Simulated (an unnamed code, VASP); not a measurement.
# AlP: VASP beside the unnamed code, part 2 of 2

Aim: how closely do two programs agree when they are given the same cell, functional and k mesh? The cell is taken from a series of runs on this material, whose earlier steps may have relaxed, scaled, displaced or heated it; both programs get it as it stands.

VASP 6.6.1 and the unnamed code.

So far: The starting structure; VASP: zone-centre phonons, PBE.

### Step 3. The unnamed code: zone-centre phonons, PBE

Level of this step: the unnamed code beside VASP: Kohn-Sham DFT, plane waves, PBE (unnamed code).

The unnamed code runs on its default PAW (the set named soft_2) files.

The same cell, functional and mesh now go to the unnamed code, which takes its cutoff from its data sets.

The input, input.yaml:

```yaml
crystal:
  lattice:
    - [-2.7527087604, 0.0, 2.7527087604]
    - [0.0, 2.7527087604, 2.7527087604]
    - [-2.7527087604, 2.7527087604, 0.0]
  atoms:
    - { symbol: Al, position: [0.0, 0.0, 0.0] }
    - { symbol: P, position: [0.25, 0.25, 0.25] }
kpoints:
  mp_grid: { grid: [8, 8, 8] }
hamiltonian:
  xc: pbe
scf:
  occupations: { method: fixed }
output:
  eigenvalues: true
phonons:
  method: dfpt
  dielectric: true
  rigid_motions: translations
  qmesh: [4, 4, 4]
  temperatures: { t_max: 1000, t_step: 50 }
  qpath:
    path:
      - [[0.0, 0.0, 0.0], [0.0, 0.5, 0.5], [0.0, 0.625, 0.375]]
      - [[-0.375, 0.375, 0.0], [0.0, 0.0, 0.0], [0.0, 0.5, 0.0], [-0.25, 0.5, 0.25], [0.0, 0.5, 0.5]]
    npoints: 12
```

Started as:

```sh
$ dft run input.yaml --threads 4 --pin off --max-ram 8192MiB --backend cpu --events-out ev --progress --plain --runs-dir out
```

Numbers of over 12 decimals in the logs are rounded to 6 here.

The program printed:

```text
Warning: phonons: the dynamical matrix that this run interpolates holds no multipole term above the dipole-dipole one, and a site of this crystal is no centre of inversion, so its interpolated transverse optical and acoustic branches and sound speeds can stay off near Gamma, and the density of states and the thermodynamics with them. What a run solves at a wave vector of phonons.qpoints, Gamma apart, where the deck admits one, is free of this, and under fd what a larger phonons.supercell samples
Engine: dft, aarch64-unknown-linux-gnu
Pseudopotentials: kind: paw
Pseudopotential: Al, paw, valence charge 3, recommended cutoff 420 eV (normal), Al.paw
Pseudopotential: P, paw, valence charge 5, recommended cutoff 420 eV (normal), P.paw
Functional definition: PBE
  parameter kappa = 0.804
  parameter beta = 0.066725
  exchange = pbe_x(kappa = kappa, mu = beta*pi^2/3)
  correlation = pbe_c(beta = beta)
Crystal: 2 atoms, lattice volume = 41.717 Å³
Basis set: ecut = 420 eV, 869 PW (Γ), exchange–correlation on 54×54×54 points (8 copies of the dense FFT grid, shifted against one another)
Bands: 8, of which v1, the nominal top of the filled ones, is band 4 counted from 1 (3 counted from 0)
Symmetry: 24 space group operations
k-points: 95 of 512 (irreducible under 4 space group operations, time reversal used)
Non-local potential: Al, projectors of the file, l = 0: 2, l = 1: 2, l = 2: 1
Non-local potential: P, projectors of the file, l = 0: 2, l = 1: 2, l = 2: 2
PAW form: soft (Blöchl's): semilocal exchange-correlation on the pseudo side does not see the compensation charge
PAW one-centre angular grid: Al, 110 points (default); XC on 64 Gauss nodes
PAW one-centre angular grid: P, 110 points (default); XC on 64 Gauss nodes
Initial density: superposition of atomic densities (neutral atoms: chi_scale 0, normalization atom), corrected by the library's trained network
Initial wavefunctions: pseudopotential atomic-orbital guess
Functional: x = pbe(κ = 0.804, μ = 0.219515), c = pbe(β = 0.066725)
SCF iter   1: F=—  HF=-1294.443587 eV  |F-HF|=—  |Δ(HF+E_count)|=         —  Δρ=1.32e-3  dr2=1.25e-3  ethr=1.77e-3  ⟨swp⟩=5.5  Hψ=5581  notcnv=0  defer=176
preconditioner: auto → none  [insulator: Δε(μ)=1.613 eV  Ē_g=9.850 eV  n_scr=8 (ndim 8)  ℏωp=16.3 eV  f_vac=0.000  ε∞_Penn≈3.7]
SCF iter   2: F=—  HF=-1294.443215 eV  |F-HF|=—  |Δ(HF+E_count)|=   3.73e-4  Δρ=3.99e-4  dr2=5.58e-5  ethr=1.56e-5  ⟨swp⟩=2.7  Hψ=2030  notcnv=0  defer=185
SCF iter   3: F=—  HF=-1294.443272 eV  |F-HF|=—  |Δ(HF+E_count)|=   5.75e-5  Δρ=1.71e-4  dr2=8.29e-6  ethr=6.98e-7  ⟨swp⟩=2.2  Hψ=1107  notcnv=0  defer=180
SCF iter   4: F=—  HF=-1294.443284 eV  |F-HF|=—  |Δ(HF+E_count)|=   1.14e-5  Δρ=2.31e-5  dr2=3.79e-7  ethr=1.04e-7  ⟨swp⟩=2.5  Hψ=1154  notcnv=0  defer=158
SCF iter   5: F=—  HF=-1294.443283 eV  |F-HF|=—  |Δ(HF+E_count)|=   6.06e-7  Δρ=5.04e-6  dr2=1.52e-8  ethr=4.74e-9  ⟨swp⟩=2.1  Hψ=1127  notcnv=0  defer=130
SCF iter   6: F=—  HF=-1294.443283 eV  |F-HF|=—  |Δ(HF+E_count)|=   1.88e-9  Δρ=1.34e-6  dr2=1.16e-9  ethr=1.90e-10  ⟨swp⟩=2.7  Hψ=1281  notcnv=0  defer=131
SCF iter   7: F=—  HF=-1294.443283 eV  |F-HF|=—  |Δ(HF+E_count)|=  3.46e-10  Δρ=4.90e-7  dr2=1.56e-10  ethr=1.25e-12  ⟨swp⟩=10.5  Hψ=5922  notcnv=0
SCF iter   8: F=-1294.443283 eV  HF=-1294.443283 eV  |F-HF|=3.18e-12  |Δ(HF+E_count)|=  5.07e-11  Δρ=7.72e-8  dr2=4.00e-12  ethr=1.25e-12  ⟨swp⟩=6.0  Hψ=2940  notcnv=0
SCF 1 converged in 8 iterations: F = -1294.443283 eV  dr2 = 4.00e-12
  greatest PAW one-centre occupation: 0.780 electrons in one spin orbital (limit 2), on the P atom at site 1 (counted from 0), in its partial waves of l = 0
DFPT response loops at Γ: preconditioner auto → none (the input reference at scf.mixing.eps_inf says where Resta's filter doesn't serve); β = 0.50; Broyden in place of MSR1
── the response to a field inside a basis, on 8×8×8 k-points: an SCF that follows is theirs, and a resumed run solves both again ──
Bands: 5, of which v1, the nominal top of the filled ones, is band 4 counted from 1 (3 counted from 0)
k-points: 60 of 512 (irreducible under 6 space group operations, time reversal used)
Initial density: handed on by an earlier stage of this run
Initial wavefunctions: pseudopotential atomic-orbital guess (no wavefunctions were taken with the density)
Eigensolver: Dense (60 Hₖ)
SCF iter   1: F=—  HF=-1294.443917 eV  |F-HF|=—  |Δ(HF+E_count)|=         —  Δρ=5.33e-5  dr2=1.10e-6  ethr=1.00e-1
preconditioner: auto → none  [insulator: Δε(μ)=1.824 eV  Ē_g=7.734 eV  n_scr=8 (ndim 8)  ℏωp=16.3 eV  f_vac=0.000  ε∞_Penn≈5.4]
SCF iter   2: F=-1294.443917 eV  HF=-1294.443917 eV  |F-HF|=1.70e-7  |Δ(HF+E_count)|=   1.64e-7  Δρ=2.43e-5  dr2=7.49e-8  ethr=1.38e-8
SCF 1 converged in 2 iterations: F = -1294.443917 eV  dr2 = 7.49e-8
DFPT response loops at Γ: mixed as the last ones told, above
WARN: field response: ε∞ stands inside a basis, on 8×8×8 points; the force constants stand on the 8×8×8 k-mesh, whose period is 13.28 times the interband length at k = (0.0000, 0.0000, 0.0000), direct gap 3.096 eV, under 14: take them and everything formed from them as unconverged, and compare with a denser kpoints.mp_grid
NSCF: frozen V_eff on 29 k-points
NSCF: frozen V_eff on 576 k-points
[...]
Harris-Foulkes:  -1294.443283 eV  (|F-HF|=3.18e-12)
Internal energy: -1294.443283 eV  (E = F + TS)
E sigma→0 (E₀):  -1294.443283 eV
Fermi energy:    4.808248 eV
--- Per-component energies (eV) ---
  E_band       = 3.416557
  E_kinetic    = 93.150961
  E_local      = -84.040240  (includes V_loc(G=0)·N_el)
  E_nonlocal   = 44.441499
  E_hartree    = 25.441957
  E_xc         = -101.271557
  E_vxc        = -89.713583  (∫ρ·V_xc dr)
  E_paw        = -1036.841243  (= ΣΔE_a)
  E_vpaw       = -11.306008  (= ΣTr[D̂ρ^β])
  E_aug_tail   = 0.000001  (compensation charges beyond the density's cutoff)
  E_ewald      = -235.324660
  E_smearing   = -0.000000  (= −TS)
  E_closure    = -0.000000  (closes the sum)
  Σ components = -1294.443283   (vs F -1294.443283, Δ=0.00e0)
--- Band table (eV; the first three rows and the last of 95) ---
  k-point 0: bands = ["-6.5508", "4.8082", "4.8082", "4.8082", "7.9043", "9.3365", "9.3365", "9.3365"]
  k-point 1: bands = ["-6.3835", "3.5945", "4.6640", "4.6640", "8.3758", "9.6125", "9.6125", "9.8017"]
  k-point 2: bands = ["-5.9135", "1.6822", "4.3765", "4.3765", "8.0384", "9.9199", "9.9199", "11.5843"]
  k-point 94: bands = ["-4.2963", "-0.4120", "2.7602", "2.7602", "6.4380", "7.2851", "15.6587", "15.6587"]
--- Phonons (Γ-DFPT): 2 representative perturbations + reference, on 95 of 512 k-points (Σ response iterations 6) ---
  k mesh reduced under 4 symmetry operations, with k and −k counted as one. Each operation leaves every solved perturbation unchanged. A smaller set is not considered because the run solves the response to a homogeneous field
  ASR residual: 6.249e-5 → 0.000e0 eV/Å²; symmetrization residual: 6.619e-7 eV/Å²
  ASR residual per site (eV/Å²): 4.36e-5 6.25e-5
  Γ frequencies (cm⁻¹): 0.00 0.00 0.00 427.25 427.25 427.25
  ε∞ (high-frequency dielectric tensor):
        8.117811    -0.000000     0.000000
       -0.000000     8.117811     0.000000
        0.000000     0.000000     8.117811
  ε⁰ (static dielectric tensor: ions relaxed, cell fixed):
       10.376198    -0.000000     0.000000
       -0.000000    10.376198     0.000000
        0.000000     0.000000    10.376198
  ε⁰ − ε∞ (ionic part):
        2.258387    -0.000000     0.000000
       -0.000000     2.258387     0.000000
        0.000000     0.000000     2.258387
  softest optical mode at Γ: 427.25 cm⁻¹; the repairs (sum rule, projections) moved no ω² at Γ by more than (0.77 cm⁻¹)²
  Born effective charges Z* (e; rows j = field, columns β = displacement):
    site 0:
         2.24498   -0.00000    0.00000
        -0.00000    2.24498    0.00000
         0.00000    0.00000    2.24498
    site 1:
        -2.24498    0.00000   -0.00000
         0.00000   -2.24498   -0.00000
        -0.00000   -0.00000   -2.24498
  Z* charge neutrality: 4.483e-4 e pre-enforcement
  solved inside a basis spanned on kpoints, on 8×8×8 k-points, its susceptibility summed on 12×12×12: ε∞ is read to err by 2.2e-2, Z* by 7.7e-3 e (field_mesh: kpoints solves on kpoints); Z* is corrected for what the basis lacks
  optical modes at Γ without the LO–TO term, one row a degenerate level:
      ω (cm⁻¹)  modes    IR ((D/Å)²/amu)
        427.25      3            24.1902
  optical modes at Γ + LO–TO along q̂ = [1.0000, 0.0000, 0.0000]:
      ω (cm⁻¹)  modes    IR ((D/Å)²/amu)
        427.25      2            16.1268
        483.04      1             8.0634
  optical modes at Γ + LO–TO along q̂ = [0.0000, 1.0000, 0.0000]:
      ω (cm⁻¹)  modes    IR ((D/Å)²/amu)
        427.25      2            16.1268
        483.04      1             8.0634
  optical modes at Γ + LO–TO along q̂ = [0.0000, 0.0000, 1.0000]:
      ω (cm⁻¹)  modes    IR ((D/Å)²/amu)
        427.25      2            16.1268
        483.04      1             8.0634
--- Phonons (arbitrary-q DFPT): 8 irreducible q on the 4×4×4 mesh ---
  q = [0.0000, 0.0000, 0.0000] (star 1, of the zone-centre solve; hermiticity 1.37e-7, symmetrization 7.34e-16): 0.00 0.00 0.00 427.25 427.25 427.25
  q = [0.0000, 0.0000, 0.2500] (star 8, 2 solved perturbations on 288 of 512 k-point pairs; hermiticity 7.69e-8, symmetrization 6.76e-15): 86.13 86.13 207.87 417.17 417.17 453.93
  q = [0.0000, 0.0000, -0.5000] (star 4, 2 solved perturbations on 150 of 512 k-point pairs; hermiticity 4.63e-8, symmetrization 2.85e-14): 107.25 107.25 333.51 390.35 412.96 412.96
  q = [0.0000, 0.2500, 0.2500] (star 6, 4 solved perturbations in 528 linear systems a pass and spin channel, the states on 164 of 512 k-point pairs; hermiticity 6.71e-8, symmetrization 4.52e-15): 118.93 118.93 212.79 406.71 406.71 460.87
  q = [0.0000, 0.2500, -0.5000] (star 24, 4 solved perturbations in 1600 linear systems a pass and spin channel, the states on 512 of 512 k-point pairs; hermiticity 8.37e-8, symmetrization 8.54e-15): 135.48 179.80 293.48 387.17 401.83 420.77
  q = [0.0000, 0.2500, -0.2500] (star 12, 4 solved perturbations in 904 linear systems a pass and spin channel, the states on 288 of 512 k-point pairs; hermiticity 7.27e-8, symmetrization 6.17e-15): 124.68 177.76 262.33 390.56 405.86 429.79
  q = [0.0000, -0.5000, -0.5000] (star 3, 4 solved perturbations in 308 linear systems a pass and spin channel, the states on 95 of 512 k-point pairs; hermiticity 1.02e-7, symmetrization 3.52e-15): 144.66 144.66 346.82 397.90 397.90 403.61
  q = [0.2500, -0.5000, -0.2500] (star 6, 4 solved perturbations in 502 linear systems a pass and spin channel, the states on 164 of 512 k-point pairs; hermiticity 3.77e-8, symmetrization 4.39e-15): 175.02 195.19 316.44 350.04 400.94 415.74
  sum rule: each row above includes the acoustic sum rule's correction from the zone centre's row sums; it moved no ω² by more than (0.74 cm⁻¹)²
  mesh force constants: q→R imaginary residual 1.78e-18; ASR residual 6.249e-5 → 0.000e0 eV/Å²; symmetrization residual 8.882e-15 eV/Å²
  interpolated dispersion: 75 rows × 6 modes
  density of states and harmonic sums: on the 20×20×20 q-mesh, interpolated from the force constants of a 4×4×4 supercell (with the dipole–dipole term)
  largest difference from the sums on the solved wave vectors: F 9.16e-3 eV, S 1.32e-5 and C_V 4.00e-6 eV/K
  zero-point energy: 0.110463 eV/cell   skipped modes (ω ≤ 0): 3   left out of the sums: 6.25e-5 of the cell's modes: C_V's classical limit lies that fraction below 3 k_B per atom; for a crystal, a wire or a layer, F and S can be off by more, and a phonons.interpolated_qmesh denser along its periods is the remedy for the sampling
[key lines of the parts left out:]
SCF converged after 8 iterations
Free energy (F): -1294.443283 eV
```

It took 34 s on 4 threads of Arm Neoverse V2, shared host.

Reading the cycles: dr2 is the Hartree energy of the density residual (eV), the measure of convergence; HF is the Harris–Foulkes estimate of the energy, which meets the free energy F at convergence.

### Step 4. Comparison

Known differences besides the potentials themselves: fixed occupations in the unnamed code, narrow Gaussian smearing in VASP; VASP's run holds the zone centre alone; VASP's response is taken on the typed mesh, the unnamed code refines its own for the field response alone; the cutoff is 420 eV in the unnamed code and 500 eV in VASP. Total energies have different zeros and are not compared.

The two programs side by side:

```csv
quantity,unnamed code,VASP,difference
ε∞ xx,8.12,8.35,-2.81 %
ε∞ yy,8.12,8.35,-2.81 %
ε∞ zz,8.12,8.35,-2.81 %
Born charge of Al1 (mean of the diagonal) (e),2.25,2.26,-0.01
Born charge of P2 (mean of the diagonal) (e),-2.25,-2.26,+0.01
optical mode 1 to 3 (cm⁻¹),427.2,426.5,+0.17 %
```

Modes are paired by rising frequency, not by their patterns, so a pair may set unlike modes beside each other; they are those without the splitting of longitudinal modes.

### Step 5. Summary of results

| Quantity | Value |
| --- | --- |
| r.m.s. difference of the optical zone-centre modes, each program's sorted by frequency (zone-centre phonons, PBE) | 0.71 cm⁻¹ |
| difference in ε∞ xx (zone-centre phonons, PBE) | -2.8 % |

The r.m.s. difference of the optical zone-centre modes, each program's sorted by frequency is 0.71 cm⁻¹ (zone-centre phonons, PBE). Among the rows given in per cent, the largest difference of the zone-centre phonons, PBE pair is in ε∞ xx, -2.8 %. Such differences can come from data sets, numerical settings and the points named under the comparisons, not from the functional's error against experiment.

[Lines on the potential files, build, host, timing and source positions are cut from VASP's logs without a mark.]

[Logs are printed without paths, hosts, clocks, repeated set-up lines and the standing remarks that a program may print on its own settings, such as how far it seeks lower states.]

[Hosts, paths, dates, database ids (printed as entryN), source tags and the programs' standing remarks are cut or masked in the printed files.]

[VASP runs that did not converge can be left out without a line of their own.]
